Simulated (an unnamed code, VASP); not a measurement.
**B27P26C (C_P) in two plane-wave programs**

Aim: how closely do two programs agree when they are given the same cell, functional and k mesh? The cell is taken from a series of runs on this material, whose earlier steps may have relaxed, scaled, displaced or heated it; both programs get it as it stands.

Program: the unnamed code. Level of theory: plane waves, with VASP 6.6.1 beside it; r2SCAN. Results are calculated unless marked as measured.

**1. Starting point**

The cell holds 54 atoms: 27 B, 26 P and 1 C. Its edges and angles: a = 9.623 Å, b = 9.623 Å, c = 9.623 Å, α = 60.0°, β = 60.0°, γ = 60.0°. It derives from BP (BP (F-43m)). Nearest the centre at fractional (0.250, 0.583, 0.583): C54 at 0.01 Å, B15 at 1.73 Å, B18 at 1.73 Å, B17 at 1.73 Å, B9 at 1.73 Å, P37 at 3.16 Å, P30 at 3.16 Å, P40 at 3.16 Å.

Structure file:

```
B P C
1.0
     0.00000    6.80456    6.80456
     6.80456    0.00000    6.80456
     6.80456    6.80456    0.00000
B P C
27 26 1
Direct
  0.99962 0.00057 0.99976
  0.99980 0.00106 0.33339
  0.99980 0.00103 0.66550
  0.99982 0.33422 0.00020
  0.99957 0.33394 0.33312
  0.99982 0.33420 0.66549
  0.99982 0.66631 0.00018
  0.99983 0.66629 0.33339
  0.02922 0.65738 0.65653
  0.33269 0.00076 0.99994
  0.33191 0.00105 0.33338
  0.33268 0.00076 0.66626
  0.33191 0.33421 0.00020
  0.33191 0.33422 0.33339
  0.32304 0.36358 0.65653
  0.33268 0.66708 0.99996
  0.32303 0.65740 0.36273
  0.32303 0.65735 0.65651
  0.66616 0.00057 0.99976
  0.66618 0.00057 0.33321
  0.66634 0.00076 0.66629
  0.66617 0.33402 0.99977
  0.66671 0.33419 0.33336
  0.66669 0.33416 0.66550
  0.66633 0.66711 0.99995
  0.66670 0.66631 0.33335
  0.66638 0.66707 0.66627
  0.24958 0.25057 0.24973
  0.24940 0.25495 0.58300
  0.24939 0.25500 0.91225
  0.24940 0.58380 0.25416
  0.24938 0.58378 0.91222
  0.24938 0.91308 0.25419
  0.24937 0.91305 0.58295
  0.25003 0.91704 0.91624
  0.58246 0.25096 0.25015
  0.57869 0.25502 0.58294
  0.58245 0.25095 0.91603
  0.57868 0.58376 0.25422
  0.57866 0.58375 0.58294
  0.58264 0.58443 0.91624
  0.58245 0.91685 0.25014
  0.58264 0.91704 0.58362
  0.58265 0.91706 0.91624
  0.91620 0.25056 0.24972
  0.91619 0.25056 0.58313
  0.91657 0.25096 0.91603
  0.91620 0.58396 0.24972
  0.92053 0.58380 0.58300
  0.92057 0.58379 0.91226
  0.91657 0.91684 0.25015
  0.92058 0.91308 0.58296
  0.91655 0.91685 0.91604
  0.24941 0.58386 0.58308
```

**2. The unnamed code: single point, r2SCAN**

The unnamed code runs on its PAW soft_1 files.

A single point takes one fixed geometry, so differences don't come from the geometry; what else differs is listed under the comparison.

input.yaml

```yaml
crystal:
  checkpoint: "../qm1.relax.run"
  host: checkpoint
basis:
  ecutwfc: 500
  xc_grid: 2
hamiltonian:
  xc: r2scan
  pseudopotentials: { kind: paw, paw: { folder: soft_1 } }
kpoints:
  mp_grid: { grid: [2, 2, 2], shift: [0.5, 0.5, 0.5] }
scf:
  occupations: { method: fixed }
  max_iter: 100
output:
  forces: true
  eigenvalues: true
  charged_corrections: { defect_position: [0.25, 0.583333, 0.583333] }
checkpoint:
  read: "../qm1.relax.run"
  write: "../qm1.point_neutral.run"
  compress: false
  write_wavefunctions: false
  write_every: 100000
magnetization:
  spin_polarized: true
  initial_magnetization: 1
  spin_locking: { lock_magnetization: hard }
```

Command:

```console
$ dft run input.yaml --threads 4 --pin off --max-ram 7536MiB --backend cpu --events-out ev --progress --plain --runs-dir out
```

Numbers of over 12 decimals in the logs are rounded to 6 here.

The program printed:

```text
Warning: This run holds its total moment fixed (magnetization.spin_locking.lock_magnetization: hard) and mixes its density by anderson or broyden (scf.mixing.algorithm, typed or taken by auto). Slabs with a fixed moment have converged under broyden above another state at the same moment, at the default mixing steps and at smaller ones, and under scf.lower_state_search: standard, light or off a state that such a mixer [...]
checkpoint.read: neither the saved density nor the saved orbitals are used: the state is of another total charge, and does not settle where this run's electrons and spins go. The run starts from its atoms. Which states do: the manual's quickstart, A charge series.
crystal.checkpoint: the structure is that of <dir>, a `relax` run, at its step 5: its result, under r2scan at a charge of -1 e; 54 atoms read, 0 with a starting moment; this deck's charge is 0 e; no density is read with it (checkpoint.read); crystal.structure_sha256 for this input is
Engine: dft, aarch64-unknown-linux-gnu
Pseudopotentials: kind: paw
Pseudopotential: B, paw, valence charge 3, recommended cutoff 500 eV (meta_gga), soft_1/B.paw
Pseudopotential: P, paw, valence charge 5, recommended cutoff 500 eV (meta_gga), soft_1/P.paw
Pseudopotential: C, paw, valence charge 4, recommended cutoff 500 eV (meta_gga), soft_1/C.paw
Functional definition: r2SCAN
  parameter k0 = 0.174
  parameter k1 = 0.065
  parameter a1 = 4.9479
  exchange = r2scan_x(k0 = k0, k1 = k1, a1 = a1)
  correlation = r2scan_c
Crystal: 54 atoms, lattice volume = 630.129 Å³
Basis set: ecut = 500 eV, 16049 PW (Γ), exchange–correlation on 144×144×144 points (8 copies of the dense FFT grid, shifted against one another)
Bands: 162, of which v1, the nominal top of the filled ones, is band 108 counted from 1 (107 counted from 0)
Symmetry: 1 space group operations
Space group: P1 (ITA 1), of the structure as read, at distance tolerance 8.6e-5 Å
Magnetic group: BNS 1.1 (UNI 1), of the structure as read, at distance tolerance 8.6e-5 Å
k-points: 4 of 8 (time reversal used)
Non-local potential: B, projectors of the file, l = 0: 2, l = 1: 2, l = 2: 1
Non-local potential: P, projectors of the file, l = 0: 2, l = 1: 2, l = 2: 1
Non-local potential: C, projectors of the file, l = 0: 2, l = 1: 2, l = 2: 1
PAW form: soft (Blöchl's): semilocal exchange-correlation on the pseudo side does not see the compensation charge
PAW frozen core: B, regenerated for the run's functional (the file was generated under x = pbe(κ = 0.804, μ = 0.219515), c = pbe(β = 0.066725))
PAW frozen core: P, regenerated for the run's functional (the file was generated under x = pbe(κ = 0.804, μ = 0.219515), c = pbe(β = 0.066725))
PAW frozen core: C, regenerated for the run's functional (the file was generated under x = pbe(κ = 0.804, μ = 0.219515), c = pbe(β = 0.066725))
PAW one-centre angular grid: B, 302 points (default); XC on 223 of its mesh's 2233 points in the sphere
PAW one-centre angular grid: P, 302 points (default); XC on 160 Gauss nodes
PAW one-centre angular grid: C, 302 points (default); XC on 219 of its mesh's 2255 points in the sphere
Initial density: superposition of atomic densities (chi_scale 0.1, normalization cell, long waves kept (reshape's long-wave potential 0.13 eV rms))
Starting moments: Σ|m| = 1 μB on 54 of 54 sites
Initial wavefunctions: pseudopotential atomic-orbital guess
Functional: x = r2scan, c = r2scan; τ floored in thin density (d = 2e-4 eV/Å³)
SCF iter   1: F=—  HF=-24249.205205 eV  |F-HF|=—  |Δ(HF+E_count)|=         —  Δρ=4.17e-2 (↑4.17e-2 ↓4.08e-2)  dr2=4.64e1  dr2_τ=1.37e0  dr2_m=4.15e-3  M=1.000 μB ∫|m|=1.001 μB  β_m=1.20  ethr=3.10e-3  ⟨swp⟩=5.8  Hψ=4913  notcnv=0  defer=390
preconditioner: auto → Resta (q_TF=auto, 2.281 Å⁻¹)  ε∞=4.5  [insulator: Δε(μ)=0.002 eV  Ē_g=11.639 eV  n_scr=136 (ndim 8)  ℏωp=21.7 eV  f_vac=0.000  ε∞_Penn≈4.5]
spin=Collinear: Resta preconditioning applied to the charge; magnetization (m = ρ↑ − ρ↓) channel mixes plain (no charge-response kernel on spin).
SCF iter   2: F=—  HF=-24243.070808 eV  |F-HF|=—  |Δ(HF+E_count)|=    6.13e0  Δρ=2.87e-2 (↑2.87e-2 ↓2.85e-2)  dr2=2.09e1  dr2_τ=4.51e-2  dr2_m=1.02e-4  M=1.000 μB ∫|m|=1.074 μB  β_m=1.20  ethr=3.10e-3  ⟨swp⟩=2.0  Hψ=2140  notcnv=0  defer=396  κ⁻¹=1.0e0(r=1)
[...]
atom   6  P      0.13607126     0.12737177     0.02240533
  atom   7  B     -0.17223021    -0.11922210    -0.03008140
  atom   8  P      0.12998681     0.08589748     0.04348129
  atom   9  B     -0.13200538    -0.08407443    -0.05180875
  atom  10  C      0.26629255     0.17541607     0.11780411
  atom  11  B     -0.11878097    -0.07513396    -0.05794738
  atom  12  P      0.16887251     0.11376130     0.04422471
  atom  13  B     -0.15245055    -0.11980665    -0.02323489
  atom  14  P      0.13839616     0.05113152     0.09351329
  atom  15  B     -0.11786109    -0.08779230    -0.04650404
  atom  16  P      0.16958213     0.07421210     0.07682545
  atom  17  B     -0.19099602    -0.08020674    -0.03873385
  atom  18  P      0.14102809     0.05139192     0.02745384
  atom  19  B     -0.11838193    -0.07215620    -0.04336923
  atom  20  P      0.08720880     0.07829266     0.05421562
  atom  21  B     -0.17355435    -0.05649971    -0.07019610
  atom  22  P      0.10891910     0.12113004     0.06165855
  atom  23  B     -0.12569357    -0.07147621    -0.05911450
  atom  24  P      0.11332629     0.10279207     0.04213057
  atom  25  B     -0.17338537    -0.10307994    -0.02361555
  atom  26  P      0.10484491     0.09197303     0.09025359
  atom  27  B     -0.13277206    -0.07256227    -0.04556309
  atom  28  P      0.11669246     0.11423328     0.07703036
  atom  29  B     -0.14867480    -0.13933889    -0.04304671
[...]
atom  47  B     -0.10552977    -0.10311112    -0.08187286
  atom  48  P      0.17732650     0.08787212     0.02819046
  atom  49  B     -0.11905178    -0.07429783    -0.04176862
  atom  50  P      0.11910610     0.04886212     0.05359079
  atom  51  B     -0.10631380    -0.11764500    -0.06975456
  atom  52  P      0.17507680     0.06244833     0.05865094
  atom  53  B     -0.10637113    -0.08511023    -0.05869941
  atom  54  P      0.14788380     0.07057128     0.04213126
  max |Σ_I F_I| component: 2.55e-3 eV/Å
--- Band table (eV; the first three rows and the last of 8) ---
  k-point 0 ↑: bands = [... 104 lower, 7.9172, 8.1235, 8.8434, 8.8613, 10.9023, 10.9040, 10.9166, 11.2162, ... 50 higher]
  k-point 1 ↑: bands = [... 104 lower, 7.7081, 7.8851, 8.3812, 8.5244, 10.8116, 11.6807, 11.7968, 11.8069, ... 50 higher]
  k-point 2 ↑: bands = [... 104 lower, 7.7095, 7.8801, 8.3811, 8.5187, 10.8128, 11.6826, 11.7979, 11.8059, ... 50 higher]
  k-point 3 ↓: bands = [... 104 lower, 7.7439, 7.9476, 8.3940, 8.5937, 10.8232, 11.7045, 11.8167, 11.8274, ... 50 higher]
```

The job ended after 2 min (4 threads of Arm Neoverse V1, shared host; peak memory 3.1 GiB).

**3. VASP: single point, r2SCAN**

The same cell, functional and mesh now go to VASP, with its own data sets.

Lines of VASP's logs that name or quote its potential files are left out.

INCAR

```
SYSTEM = B27P26C
PREC = Accurate
ENCUT = 580
EDIFF = 1E-06
NELM = 200
ISMEAR = 0
SIGMA = 0.01
LREAL = Auto
ALGO = Normal
METAGGA = R2SCAN
LASPH = .TRUE.
NBANDS = 152
ISPIN = 2
MAGMOM = 0.01 0.01 0.01 0.02 0.01 0.01 0.01 0.01 0.01 0.01 0.01 0.01 0.01 0.01 0.01 0.01 0.01 0.01 0.01 0.01 0.01 0.01 0.01 0.01 0.01 0.01 0.01 0.01 0.01 0.01 0.01 0.01 0.01 0.01 0.01 0.01 0.01 0.01 0.01 0.01 0.01 0.01 0.01 0.01 0.01 0.01 0.01 0.01 0.01 0.01 0.01 0.01 0.01 0.02
LORBIT = 11
LWAVE = .FALSE.
LCHARG = .FALSE.
ISIF = 2
ISYM = 0
NUPDOWN = 1
GGA_COMPAT = .FALSE.
LMIXTAU = .TRUE.
KPAR = 4
```

POSCAR

```
B27P26C
1.0
    0.0000000000      6.8045562257      6.8045562257
    6.8045562257      0.0000000000      6.8045562257
    6.8045562257      6.8045562257      0.0000000000
B P C
27 26 1
Direct
    0.9996201261      0.0005664122      0.9997641875
    0.9998017922      0.0010620988      0.3333850956
    0.9998036702      0.0010256691      0.6655014991
    0.9998227384      0.3342227049      0.0002043953
    0.9995696525      0.3339405848      0.3331181429
    0.9998188598      0.3342009821      0.6654927748
    0.9998209912      0.6663064855      0.0001810947
    0.9998269607      0.6662948160      0.3333924194
    0.0292183192      0.6573794954      0.6565325467
    0.3326880128      0.0007601042      0.9999388701
    0.3319057715      0.0010527820      0.3333799191
    0.3326814120      0.0007633724      0.6662631875
    0.3319074658      0.3342127408      0.0001959011
    0.3319083593      0.3342162800      0.3333937240
    0.3230372292      0.3635798243      0.6565300233
    0.3326810529      0.6670789802      0.9999606384
    0.3230333513      0.6574036249      0.3627302265
    0.3230294937      0.6573531846      0.6565087584
    0.6661575923      0.0005674129      0.9997628181
    0.6661791834      0.0005749875      0.3332078675
    0.6663398823      0.0007608989      0.6662913627
    0.6661748417      0.3340182827      0.9997650144
    0.6667100390      0.3341857638      0.3333602378
    0.6666929218      0.3341596010      0.6655035829
    0.6663318949      0.6671051869      0.9999540867
    0.6666999391      0.6663070427      0.3333534602
    0.6663762249      0.6670702134      0.6662673625
    0.2495788752      0.2505708804      0.2497299945
    0.2494044933      0.2549531197      0.5829958971
    0.2493862419      0.2549965557      0.9122473026
    0.2494019412      0.5837977405      0.2541580352
    0.2493782925      0.5837800093      0.9122214863
    0.2493756588      0.9130755046      0.2541946294
    0.2493681345      0.9130463965      0.5829451791
    0.2500322754      0.9170391934      0.9162350473
    0.5824569672      0.2509580205      0.2501537891
    0.5786939167      0.2550158028      0.5829418878
    0.5824533822      0.2509537161      0.9160316248
    0.5786848645      0.5837559789      0.2542165610
    0.5786554499      0.5837518850      0.5829370677
    0.5826359842      0.5844266726      0.9162417987
    0.5824522678      0.9168453571      0.2501367825
    0.5826425328      0.9170422524      0.5836150142
    0.5826452886      0.9170579579      0.9162436794
    0.9162000871      0.2505594579      0.2497216450
    0.9161907015      0.2505594274      0.5831301788
    0.9165669664      0.2509582975      0.9160327207
    0.9162007305      0.5839596559      0.2497161032
    0.9205305589      0.5838036509      0.5830010596
    0.9205735836      0.5837906726      0.9122556015
    0.9165745787      0.9168392275      0.2501481180
    0.9205844940      0.9130847702      0.5829596627
    0.9165517709      0.9168535493      0.9160351902
    0.2494089577      0.5838645724      0.5830832782
```

KPOINTS

```
Points of the shifted mesh
8
Reciprocal
 0.2500000000  0.2500000000  0.2500000000 1
 0.2500000000  0.2500000000  0.7500000000 1
 0.2500000000  0.7500000000  0.2500000000 1
 0.2500000000  0.7500000000  0.7500000000 1
 0.7500000000  0.2500000000  0.2500000000 1
 0.7500000000  0.2500000000  0.7500000000 1
 0.7500000000  0.7500000000  0.2500000000 1
 0.7500000000  0.7500000000  0.7500000000 1
```

Potentials, in the order of the species: B, P and C (PBE family, release 64).

Command:

```console
$ mpirun -np 8 vasp_std
```

The program printed:

```text
[banner, memory and clock lines left out]
running    8 mpi-ranks, on    1 nodes
[...]
|                                                                             |
|           W    W    AA    RRRRR   N    N  II  N    N   GGGG   !!!           |
|           W    W   A  A   R    R  NN   N  II  NN   N  G    G  !!!           |
|           W    W  A    A  R    R  N N  N  II  N N  N  G       !!!           |
|           W WW W  AAAAAA  RRRRR   N  N N  II  N  N N  G  GGG   !            |
|           WW  WW  A    A  R   R   N   NN  II  N   NN  G    G                |
|           W    W  A    A  R    R  N    N  II  N    N   GGGG   !!!           |
|                                                                             |
|     For optimal performance we recommend to set                             |
|       NCORE = 2 up to number-of-cores-per-socket                            |
|     NCORE specifies how many cores store one orbital (NPAR=cpu/NCORE).      |
|     This setting can greatly improve the performance of VASP for DFT.       |
[...]
|                                                                             |
|     You enforced a specific xc type in the INCAR file but a different       |
|     [... a line on the potential file left out ...]
|     I HOPE YOU KNOW WHAT YOU ARE DOING!                                     |
|                                                                             |

 LDA part: xc-table for (None), standard interpolation
 POSCAR, INCAR and KPOINTS ok, starting setup
[...]
entering main loop
       N       E                     dE             d eps       ncg     rms          rms(c)
DAV:   1     0.610425262979E+03    0.61043E+03   -0.10410E+05  4864   0.142E+03
DAV:   2    -0.444046867178E+03   -0.10545E+04   -0.99314E+03  5888   0.236E+02
DAV:   3    -0.514119672657E+03   -0.70073E+02   -0.68986E+02  6080   0.559E+01
DAV:   4    -0.515608384074E+03   -0.14887E+01   -0.14767E+01  6128   0.864E+00
[...]
DAV:  16    -0.465488120388E+03   -0.17147E-03   -0.19180E-04  5360   0.460E-02    0.159E-02
DAV:  17    -0.465488117223E+03    0.31658E-05   -0.59715E-05  5376   0.240E-02    0.128E-02
DAV:  18    -0.465488117835E+03   -0.61214E-06   -0.28261E-06  5280   0.515E-03
   1 F= -.46548812E+03 E0= -.46548716E+03  d E =-.190623E-02  mag=     1.0000
```

Parts of OUTCAR (step 3):

```text
  FREE ENERGIE OF THE ION-ELECTRON SYSTEM (eV)
  ---------------------------------------------------
  free  energy   TOTEN  =      -465.4881178347 eV

  energy  without entropy=     -465.4862116051  energy(sigma->0) =     -465.48716472

 magnetization (x)
# of ion       s       p       d       tot
------------------------------------------
    1        0.001   0.011   0.000   0.011
    2        0.001   0.015   0.000   0.016
    3        0.001   0.014   0.000   0.014
    4        0.001   0.015   0.000   0.016
    5        0.001   0.012   0.000   0.013
    6        0.001   0.013   0.000   0.014
    7        0.001   0.014   0.000   0.015
    8        0.001   0.013   0.000   0.014
    9        0.001   0.016   0.000   0.017
   10        0.001   0.012   0.000   0.013
   11        0.001   0.014   0.000   0.015
   12        0.001   0.012   0.000   0.013
   13        0.001   0.014   0.000   0.015
[...]
--------------------------------------------------
tot          0.024   0.654   0.000   0.678

[... 1 further part left out ...]
```

The run ends at a pressure of -3.42 GPa, with forces up to 0.32 eV/Å.

**4. Differences**

Known differences besides the potentials themselves: VASP starts from the moments at which the unnamed code ended; VASP keeps PBE cores, the unnamed code makes them for the functional; fixed occupations in the unnamed code, narrow Gaussian smearing in VASP; the cutoff is 500 eV in the unnamed code and 580 eV in VASP (PREC = Accurate, projectors in real space). Total energies have different zeros and are not compared.

Compared:

| quantity | unnamed code | VASP | difference |
| --- | --- | --- | --- |
| total moment, fixed by the input (μB) | 1.00 | 1.00 | 0.00 |

Forces on 7 of the 54 atoms, those with the largest forces and the largest differences (eV/Å; atoms numbered as in POSCAR):

| atom | unnamed code x, y, z | VASP x, y, z |
| --- | --- | --- |
| B4 | -0.172, -0.119, -0.030 | -0.125, -0.121, -0.063 |
| B9 | -0.191, -0.080, -0.039 | -0.111, -0.118, -0.114 |
| B15 | -0.149, -0.139, -0.043 | -0.119, -0.111, -0.114 |
| B18 | -0.203, -0.152, -0.117 | -0.127, -0.129, -0.129 |
| P32 | 0.169, 0.114, 0.044 | 0.126, 0.120, 0.068 |
| P45 | 0.164, 0.106, 0.069 | 0.119, 0.108, 0.107 |
| C54 | 0.266, 0.175, 0.118 | 0.185, 0.187, 0.185 |

The forces differ by 32 meV/Å r.m.s., which is 33.8 % of the r.m.s. force of 0.095 eV/Å (both taken over all components).

**5. What came out**

| Item | Value |
| --- | --- |
| r.m.s. force difference (single point, r2SCAN) | 32 meV/Å |

In words: The r.m.s. force difference is 32 meV/Å (single point, r2SCAN), beyond the 12 meV/Å picked in this series as the mark of a large difference. What causes the difference of the single point, r2SCAN pair stays open here. Such differences can come from data sets, numerical settings and the points named under the comparisons, not from the functional's error against experiment.

[Lines on the potential files, build, host, timing and source positions are cut from VASP's logs without a mark.]

[Logs are printed without paths, hosts, clocks, repeated set-up lines and the standing remarks that a program may print on its own settings, such as how far it seeks lower states.]

[Hosts, paths, dates, database ids (printed as entryN), source tags and the programs' standing remarks are cut or masked in the printed files.]

[VASP runs that did not converge can be left out without a line of their own.]
